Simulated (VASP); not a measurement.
# MgRh (Cmmm) in VASP: further runs

Runs on MgRh. Level: r2SCAN. Tasks: single point.

All numbers are computed with VASP 6.6.1; they aren't measurements. Logs are shortened: lines on timing, memory, paths and dates and some standing lists are left out, and cuts for length are marked.

**1. The cell of the first run**

It takes space group Cmmm (No. 65, orthorhombic). The conventional cell has a = 4.350 Å, b = 4.416 Å, c = 3.099 Å, α = 90.00°, β = 90.00°, γ = 90.00°. Mg (site symmetry mmm) has 8 Rh at 2.67 to 2.70 Å and 6 Mg at 3.10 Å within 3.5 Å. Within 3.5 Å of Rh (site symmetry mmm) lie 8 Mg at 2.67 to 2.70 Å and 6 Rh at 3.10 Å.

**2. Single point, r2SCAN (strain +0.0150 x Voigt [0, 0, 0, 0, 0, 1])**

File POSCAR:

```
MgRh
1.0
    3.0992000000      0.0232440000      0.0000000000
    0.0232440000      3.0992000000      0.0000000000
    0.0000000000      0.0000000000      3.0992000000
Mg Rh
1 1
Direct
    0.0000000000      0.0000000000      0.0000000000
    0.5000000000      0.5000000000      0.5000000000
```

File INCAR.step1:

```
PREC     = Accurate       # precision mode
ENCUT    = 520            # plane-wave cutoff, eV
ISMEAR   = 0              # smearing method
SIGMA    = 0.15           # smearing width, eV
LREAL    = F              # projectors in reciprocal space
LASPH    = T              # aspherical terms in the spheres
NELM     = 60             # most SCF steps
NBANDS   = 16             # bands
GGA      = PE             # functional
ALGO     = Normal         # electronic algorithm
EDIFF    = 1E-4           # SCF threshold, eV
LWAVE    = T              # write WAVECAR
LCHARG   = F              # write CHGCAR
```

File INCAR.step2:

```
PREC     = Accurate       # precision mode
ENCUT    = 520            # plane-wave cutoff, eV
EDIFF    = 1E-6           # SCF threshold, eV
ISMEAR   = 0              # smearing method
SIGMA    = 0.15           # smearing width, eV
LREAL    = F              # projectors in reciprocal space
LASPH    = T              # aspherical terms in the spheres
NELM     = 60             # most SCF steps
ALGO     = Normal         # electronic algorithm
ISIF     = 2              # what is computed and relaxed
LWAVE    = F              # write WAVECAR
LCHARG   = T              # write CHGCAR
METAGGA  = R2SCAN         # meta-GGA
LMIXTAU  = T            
LELF     = T              # ELF
LVHAR    = T            
NBANDS   = 16             # bands
ISTART   = 1
```

File KPOINTS:

```
Automatic mesh
0
Gamma
  16 16 16
```

Potentials or basis: VASP PAW PBE potentials, release 64 (Mg, Rh_pv).

Command:

```console
> cat potpaw_PBE.64/Mg/POTCAR potpaw_PBE.64/Rh_pv/POTCAR > POTCAR
> cp INCAR.step1 INCAR
> mpirun -np 1 vasp_std > vasp.out
> cp INCAR.step2 INCAR
> mpirun -np 1 vasp_std > vasp.out
```

OUTCAR:

```text
PREC = Accurate
   ENCUT = 520
   EDIFF = 1E-6
   ISMEAR = 0
   LREAL = F
   LASPH = T
   NELM = 60
   ISIF = 2
   METAGGA = R2SCAN
   ISTART = 1

 ion  position               nearest neighbor table
   1  0.000  0.000  0.000-   2 2.67   2 2.67   2 2.67   2 2.67   2 2.70   2 2.70   2 2.70   2 2.70

   2  0.500  0.500  0.500-   1 2.67   1 2.67   1 2.67   1 2.67   1 2.70   1 2.70   1 2.70   1 2.70

  LATTYP: Found a base centered orthorhombic cell.
 ALAT       =     4.3500586925
 B/A-ratio  =     1.0151133501
 C/A-ratio  =     0.7124501574

  Lattice vectors:

 A1 = (  -0.0232440000,  -3.0992000000,   0.0000000000)
 A2 = (   3.0992000000,   0.0232440000,   0.0000000000)
 A3 = (   0.0000000000,   0.0000000000,   3.0992000000)

Analysis of symmetry for initial positions (statically):
=====================================================================
 Subroutine PRICEL returns:
 Original cell was already a primitive cell.

 Routine SETGRP: Setting up the symmetry group for a
 base centered orthorhombic supercell.

 Subroutine GETGRP returns: Found  8 space group operations
 (whereof  8 operations were pure point group operations)
 out of a pool of  8 trial point group operations.

The static configuration has the point symmetry D_2h.

Analysis of symmetry for dynamics (positions and initial velocities):
=====================================================================
 Subroutine PRICEL returns:
 Original cell was already a primitive cell.

 Routine SETGRP: Setting up the symmetry group for a
 base centered orthorhombic supercell.

 Subroutine GETGRP returns: Found  8 space group operations
 (whereof  8 operations were pure point group operations)
 out of a pool of  8 trial point group operations.

The dynamic configuration has the point symmetry D_2h.

 Subroutine INISYM returns: Found  8 space group operations
 (whereof  8 operations are pure point group operations),
 and found     1 'primitive' translations

----------------------------------------------------------------------------------------

                                     Primitive cell

  volume of cell :      29.7663

  direct lattice vectors                    reciprocal lattice vectors
     3.099200000  0.023244000  0.000000000     0.322682064 -0.002420115  0.000000000
     0.023244000  3.099200000  0.000000000    -0.002420115  0.322682064  0.000000000
     0.000000000  0.000000000  3.099200000     0.000000000  0.000000000  0.322663913
[... 83 lines left out ...]
   NELM   =     60;   NELMIN=  2; NELMDL=  0     # of ELM steps
   EDIFF  = 0.1E-05   stopping-criterion for ELM
   LREAL  =      F    real-space projection
   EDIFFG = 0.1E-04   stopping-criterion for IOM
   NSW    =      0    number of steps for IOM
   IBRION =     -1    ionic relax: 0-MD 1-quasi-New 2-CG
   NFREE  =      0    steps in history (QN), initial steepest desc. (CG)
   ISIF   =      2    stress and relaxation
   ISYM   =      2    0-nonsym 1-usesym 2-fastsym
   POTIM  = 0.5000    time-step for ionic-motion
   TEBEG  =    0.0;   TEEND  =   0.0 temperature during run
   PSTRESS=    0.0 pullay stress
   NELECT =      17.0000    total number of electrons
   NUPDOWN=      -1.0000    fix difference up-down
   EMIN   =  10.00;   EMAX   =-10.00  energy-range for DOS
   EFERMI =   0.00;   METHOD = LEGACY
   ISMEAR =     0;   SIGMA  =   0.15  broadening in eV -4-tet -1-fermi 0-gaus
   EFERMI_NEDOS =   21; number of points for ismear=-14 and -15
   IALGO  =     38    algorithm
   IMIX   =      4    mixing-type and parameters
     AMIX     =   0.40;   BMIX     =  1.00
     AMIX_MAG =   1.60;   BMIX_MAG =  1.00
  volume/ion in A,a.u.               =      14.88       100.44
  Fermi-wavevector in a.u.,A,eV,Ry     =   1.358260  2.566740 25.100995  1.844871
  Thomas-Fermi vector in A             =   2.485109
   LORBIT       =      0    0 simple, 1 ext, 2 COOP (PROOUT), +10 PAW based schemes
   METAGGA = R2SCAN    functional components
   LHFCALC =     F    Hartree Fock is set to
   AEXX    =    0.0000 exact exchange contribution
   IVDW    =     0    specifies the selected vdW correction
   LEPSILON=     F    determine dielectric tensor
   LRPA    =     F    only Hartree local field effects (RPA)
 non-spin polarized calculation
 Gauss-broadening in eV      SIGMA  =   0.15
  energy-cutoff  :      520.00
  volume of cell :       29.77
 maximum number of plane-waves:       832
   NGX = 11   NGY = 11   NGZ = 11

 number of electron      17.0000010 magnetization

 Free energy of the ion-electron system (eV)
  ---------------------------------------------------
  ext. energy  EPLUGINS =         0.00000000
  ---------------------------------------------------
  free energy    TOTEN  =       -29.25380051 eV

  energy without entropy =      -29.24126864  energy(sigma->0) =      -29.24753457

 E-fermi :   6.6049     XC(G=0): -12.5588

 val. band max:        6.5888840811   @ k =  -0.4375   0.4375   0.0625
 cond. band min:       6.6147149696   @ k =  -0.4375   0.3750   0.0000
 fundamental gap:      0.0258308886
 Fermi energy:         6.6049120278

 k-point     1 :       0.0000    0.0000    0.0000
  band No.  band energies     occupation
      1     -39.9840      2.00000
      2     -39.9792      2.00000
      3     -39.9744      2.00000
      4      -0.7116      2.00000
      5       3.6007      2.00000
      6       3.6023      2.00000
[... 433 lines left out ...]
      3     -39.9779      2.00000
      4      -0.5635      2.00000
      5       3.6460      2.00000
      6       3.6605      2.00000
[... 8 lines left out ...]
     15      25.1151      0.00000
     16      26.4044      0.00000

 [... further k-points ...]

------------------------ aborting loop because EDIFF is reached ----------------------------------------

  FORCE on cell =-STRESS in cart. coord.  units (eV):
  Direction    XX          YY          ZZ          XY          YZ          ZX
  --------------------------------------------------------------------------------------
  -------------------------------------------------------------------------------------
  Total       -0.2191171     -0.2191171     -0.2153098     -0.2148462      0.0000000      0.0000000
  in kB      -11.7940364    -11.7940364    -11.5891055    -11.5641543      0.0000000      0.0000000
  external PRESSURE =     -11.7257261 kB  Pullay stress =       0.0000000 kB

 VOLUME and BASIS-vectors are now :
 -----------------------------------------------------------------------------
  energy-cutoff  :      520.00
  volume of cell :       29.77
      direct lattice vectors                 reciprocal lattice vectors
     3.099200000  0.023244000  0.000000000     0.322682064 -0.002420115  0.000000000
     0.023244000  3.099200000  0.000000000    -0.002420115  0.322682064  0.000000000
     0.000000000  0.000000000  3.099200000     0.000000000  0.000000000  0.322663913

 POSITION                                       TOTAL-FORCE (eV/Angst)
 -----------------------------------------------------------------------------------
      0.00000      0.00000      0.00000         0.000000      0.000000      0.000000
      1.56122      1.56122      1.54960        -0.000000      0.000000      0.000000
 -----------------------------------------------------------------------------------
    total drift:                                0.000000     -0.000000     -0.000000

  FREE ENERGIE OF THE ION-ELECTRON SYSTEM (eV)
  ---------------------------------------------------
  free  energy   TOTEN  =       -29.2538005091 eV

  energy  without entropy=      -29.2412686392  energy(sigma->0) =      -29.24753457
```

OUTCAR.step1:

```text
PREC = Accurate
   ENCUT = 520
   ISMEAR = 0
   LREAL = F
   LASPH = T
[... 679 lines left out ...]
 -----------------------------------------------------------------------------------
      0.00000      0.00000      0.00000        -0.000000      0.000000      0.000000
      1.56122      1.56122      1.54960         0.000000      0.000000      0.000000
 -----------------------------------------------------------------------------------
    total drift:                                0.000000     -0.000000     -0.000000

  FREE ENERGIE OF THE ION-ELECTRON SYSTEM (eV)
  ---------------------------------------------------
  free  energy   TOTEN  =        -9.6511799153 eV

  energy  without entropy=       -9.6363039842  energy(sigma->0) =       -9.64374195
```

Run time: 11 min. Hardware: 1 thread of Intel Xeon 8259CL, shared host; peak memory 0.43 GiB.

Results:

| Quantity | Value |
| --- | --- |
| Free energy | -29.2538 eV |
| Pressure | -1.2 GPa |
| Band gap on the k mesh | zero (an odd number of electrons rules out a gap without spin polarisation) |

Stress tensor (GPa, compression positive):
```
-1.18 -1.16  0.00
-1.16 -1.18  0.00
 0.00  0.00 -1.16
```

Caveat: the cell differs from its parent crystal (strain +0.0150 x Voigt [0, 0, 0, 0, 0, 1]); the PAW data sets were made with another functional, which shifts forces and pressure a little.

**3. Single point, r2SCAN (strain +0.0050 x Voigt [0, 0, 0, 0, 0, 1])**

File POSCAR:

```
MgRh
1.0
    3.0992000000      0.0077480000      0.0000000000
    0.0077480000      3.0992000000      0.0000000000
    0.0000000000      0.0000000000      3.0992000000
Mg Rh
1 1
Direct
    0.0000000000      0.0000000000      0.0000000000
    0.5000000000      0.5000000000      0.5000000000
```

File INCAR.step1:

```
SYSTEM = MgRh
ALGO     = Normal         ! electronic algorithm
EDIFF    = 1E-4           ! SCF threshold, eV
ENCUT    = 520            ! plane-wave cutoff, eV
GGA      = PE             ! functional
ISMEAR   = 0              ! smearing method
LASPH    = .True.         ! aspherical terms in the spheres
LCHARG   = .False.        ! write CHGCAR
LREAL    = .False.        ! projectors in reciprocal space
LWAVE    = .True.         ! write WAVECAR
NBANDS   = 16             ! bands
NELM     = 100            ! most SCF steps
PREC     = Accurate       ! precision mode
SIGMA    = 0.15           ! smearing width, eV
```

File INCAR.step2:

```
SYSTEM = MgRh
ALGO     = Normal         ! electronic algorithm
EDIFF    = 1E-6           ! SCF threshold, eV
ENCUT    = 520            ! plane-wave cutoff, eV
ISIF     = 2              ! what is computed and relaxed
ISMEAR   = 0              ! smearing method
ISTART   = 1            
LASPH    = .True.         ! aspherical terms in the spheres
LCHARG   = .True.         ! write CHGCAR
LELF     = .True.         ! ELF
LMIXTAU  = .True.       
LREAL    = .False.        ! projectors in reciprocal space
LVHAR    = .True.       
LWAVE    = .False.        ! write WAVECAR
METAGGA  = R2SCAN         ! meta-GGA
NBANDS   = 16             ! bands
NELM     = 100            ! most SCF steps
PREC     = Accurate       ! precision mode
SIGMA    = 0.15           ! smearing width, eV
```

File KPOINTS:

```
k-points
0
Gamma
  16 16 16
  0 0 0
```

Potentials or basis: VASP PAW PBE potentials, release 64 (Mg, Rh_pv).

Command:

```console
> cat potpaw_PBE.64/Mg/POTCAR potpaw_PBE.64/Rh_pv/POTCAR > POTCAR
> cp INCAR.step1 INCAR
> mpirun -np 1 vasp_std > vasp.out
> cp INCAR.step2 INCAR
> mpirun -np 1 vasp_std > vasp.out
```

OUTCAR:

```text
SYSTEM = MgRh
   EDIFF = 1E-6
   ENCUT = 520
   ISIF = 2
   ISMEAR = 0
   ISTART = 1
   LASPH = .True.
   LREAL = .False.
   METAGGA = R2SCAN
   NELM = 100
   PREC = Accurate

 ion  position               nearest neighbor table
   1  0.000  0.000  0.000-   2 2.68   2 2.68   2 2.68   2 2.68   2 2.69   2 2.69   2 2.69   2 2.69

   2  0.500  0.500  0.500-   1 2.68   1 2.68   1 2.68   1 2.68   1 2.69   1 2.69   1 2.69   1 2.69

  LATTYP: Found a base centered orthorhombic cell.
 ALAT       =     4.3719733458
 B/A-ratio  =     1.0050125313
 C/A-ratio  =     0.7088789786

[... 646 lines left out ...]

  FORCE on cell =-STRESS in cart. coord.  units (eV):
  Direction    XX          YY          ZZ          XY          YZ          ZX
  --------------------------------------------------------------------------------------
  -------------------------------------------------------------------------------------
  Total       -0.2220827     -0.2220827     -0.2216560     -0.0716790      0.0000000      0.0000000
  in kB      -11.9530628    -11.9530628    -11.9300975     -3.8579469      0.0000000      0.0000000
  external PRESSURE =     -11.9454077 kB  Pullay stress =       0.0000000 kB

 VOLUME and BASIS-vectors are now :
 -----------------------------------------------------------------------------
  energy-cutoff  :      520.00
  volume of cell :       29.77
      direct lattice vectors                 reciprocal lattice vectors
     3.099200000  0.007748000  0.000000000     0.322665930 -0.000806665  0.000000000
     0.007748000  3.099200000  0.000000000    -0.000806665  0.322665930  0.000000000
     0.000000000  0.000000000  3.099200000     0.000000000  0.000000000  0.322663913

 POSITION                                       TOTAL-FORCE (eV/Angst)
 -----------------------------------------------------------------------------------
      0.00000      0.00000      0.00000        -0.000000      0.000000      0.000000
      1.55347      1.55347      1.54960         0.000000      0.000000      0.000000
 -----------------------------------------------------------------------------------
    total drift:                                0.000000     -0.000000     -0.000000

  FREE ENERGIE OF THE ION-ELECTRON SYSTEM (eV)
  ---------------------------------------------------
  free  energy   TOTEN  =       -29.2552231114 eV

  energy  without entropy=      -29.2427015866  energy(sigma->0) =      -29.24896235
```

OUTCAR.step1:

```text
SYSTEM = MgRh
   EDIFF = 1E-4
   ENCUT = 520
   GGA = PE
   ISMEAR = 0
   LASPH = .True.
   LREAL = .False.
[... 679 lines left out ...]
      0.00000      0.00000      0.00000         0.000000      0.000000      0.000000
      1.55347      1.55347      1.54960        -0.000000      0.000000      0.000000
 -----------------------------------------------------------------------------------
    total drift:                                0.000000     -0.000000     -0.000000

  FREE ENERGIE OF THE ION-ELECTRON SYSTEM (eV)
  ---------------------------------------------------
  free  energy   TOTEN  =        -9.6526823669 eV

  energy  without entropy=       -9.6378056318  energy(sigma->0) =       -9.64524400
```

OSZICAR.step1:

```text
N       E                     dE             d eps       ncg     rms          rms(c)
DAV:   1     0.122858728747E+03    0.12286E+03   -0.10035E+04 22248   0.102E+03
DAV:   2    -0.801986757146E+01   -0.13088E+03   -0.12415E+03 23768   0.295E+02
DAV:   3    -0.988942468599E+01   -0.18696E+01   -0.18652E+01 25624   0.383E+01
DAV:   4    -0.990060920288E+01   -0.11185E-01   -0.11184E-01 24720   0.304E+00
DAV:   5    -0.990077935281E+01   -0.17015E-03   -0.17015E-03 26504   0.382E-01    0.549E+00
DAV:   6    -0.973407805180E+01    0.16670E+00   -0.94113E-01 22856   0.111E+01    0.180E+00
DAV:   7    -0.966315065012E+01    0.70927E-01   -0.13087E-01 22896   0.426E+00    0.123E+00
DAV:   8    -0.965280803783E+01    0.10343E-01   -0.77942E-03 25560   0.786E-01    0.861E-02
DAV:   9    -0.965268939553E+01    0.11864E-03   -0.30459E-04 26024   0.169E-01    0.597E-02
DAV:  10    -0.965268236690E+01    0.70286E-05   -0.12426E-05 13032   0.395E-02
   1 F= -.96526824E+01 E0= -.96452440E+01  d E =-.148767E-01
```

It took 11 min on 1 thread of Intel Xeon 8259CL, shared host; peak memory 0.43 GiB.

What came out:

* Free energy: -29.2552 eV
* Pressure: -1.2 GPa
* Band gap on the k mesh: zero (an odd number of electrons rules out a gap without spin polarisation)

Stress tensor (GPa, compression positive):
```
-1.20 -0.39  0.00
-0.39 -1.20  0.00
 0.00  0.00 -1.19
```

Levels at points of the mesh, in eV from the Fermi level:
```tsv
k point	band 6	band 7	band 8	band 9	band 10	band 11	band 12	band 13
(0.00, 0.00, 0.00)	-3.00	-0.30	-0.29	-0.28	8.88	8.88	8.88	11.99
(0.50, 0.00, 0.00)	-2.46	-1.37	-1.37	-0.15	1.85	9.67	12.41	12.41
(0.50, 0.50, 0.00)	-1.21	-1.21	0.67	0.75	0.78	4.86	7.86	15.57
(0.00, 0.00, 0.50)	-2.46	-1.38	-1.36	-0.15	1.85	9.68	12.41	12.42
(0.50, 0.00, 0.50)	-1.21	-1.21	0.71	0.71	0.78	4.86	7.86	15.56
(0.50, 0.50, 0.50)	-3.33	0.85	0.85	4.76	4.80	4.84	8.44	9.56
```

Caveat: the cell differs from its parent crystal (strain +0.0050 x Voigt [0, 0, 0, 0, 0, 1]); the PAW data sets were made with another functional, which shifts forces and pressure a little.

The gap in the log of VASP goes by the Fermi energy; the results here count the filled bands.